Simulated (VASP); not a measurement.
Write the native input for VASP 6.6.1 that does the following.

* Task: single point
* Functional: LDA
* Potentials or basis: VASP PAW LDA potentials, release 64 (Sn_d, Se, S)
* Cutoff: 520 eV
* k mesh: 6 × 6 × 3
* Occupations: gaussian, width 0.02 eV
* Spin: no spin polarisation
* Dipole correction: no
* Further INCAR settings: ALGO = Normal; EDIFF = 1e-06; NBANDS = 20

The structure of SnSeS lies in POSCAR:

```
SnSeS
1.0
    3.6801742622      0.0000000000      0.0000000000
   -1.8400866418      3.1871240869      0.0000000000
    0.0000000000      0.0000000000      6.6438174774
Sn Se S
1 1 1
Direct
    0.3333333333      0.6666666667      0.0076460000
    0.0000000000      0.0000000000      0.7577100000
    0.6666666667      0.3333333333      0.2346450000
```

The cell comes from a database or a generator and needn't be the stable form of this composition.

These files were run (other wordings do the same):

INCAR

```
SYSTEM = SnSeS
PREC = Accurate
ENCUT = 520
EDIFF = 1E-6
ISMEAR = 0
SIGMA = 0.02
LREAL = .FALSE.
LASPH = .TRUE.
NELM = 100
ALGO = Normal
ISIF = 2
LWAVE = .FALSE.
LCHARG = .FALSE.
GGA = CA
NBANDS = 20
```

KPOINTS

```
Automatic mesh
0
G
  6 6 3
  0 0 0
```

Potentials or basis: VASP PAW LDA potentials, release 64 (Sn_d, Se, S).

Launch:

```console
$ cat potpaw_LDA.64/Sn_d/POTCAR potpaw_LDA.64/Se/POTCAR potpaw_LDA.64/S/POTCAR > POTCAR
$ mpirun -np 1 vasp_std > vasp.out
```

It gave:

| Item | Value |
| --- | --- |
| Pressure | -1.9 GPa |
| Largest force | 0.517 eV/Å |
| Band gap on the k mesh | 0.50 eV, indirect (least direct gap 1.12 eV) |

Caveat: spin-orbit coupling is left out, which moves the levels of the heavy elements; an odd mesh through Γ misses points on the zone boundary, where band edges often lie.

Wall time 10 s on 1 thread of Intel(R) Xeon(R) 6975P-C (Granite Rapids), with other jobs on the host, peak memory 0.17 GiB.
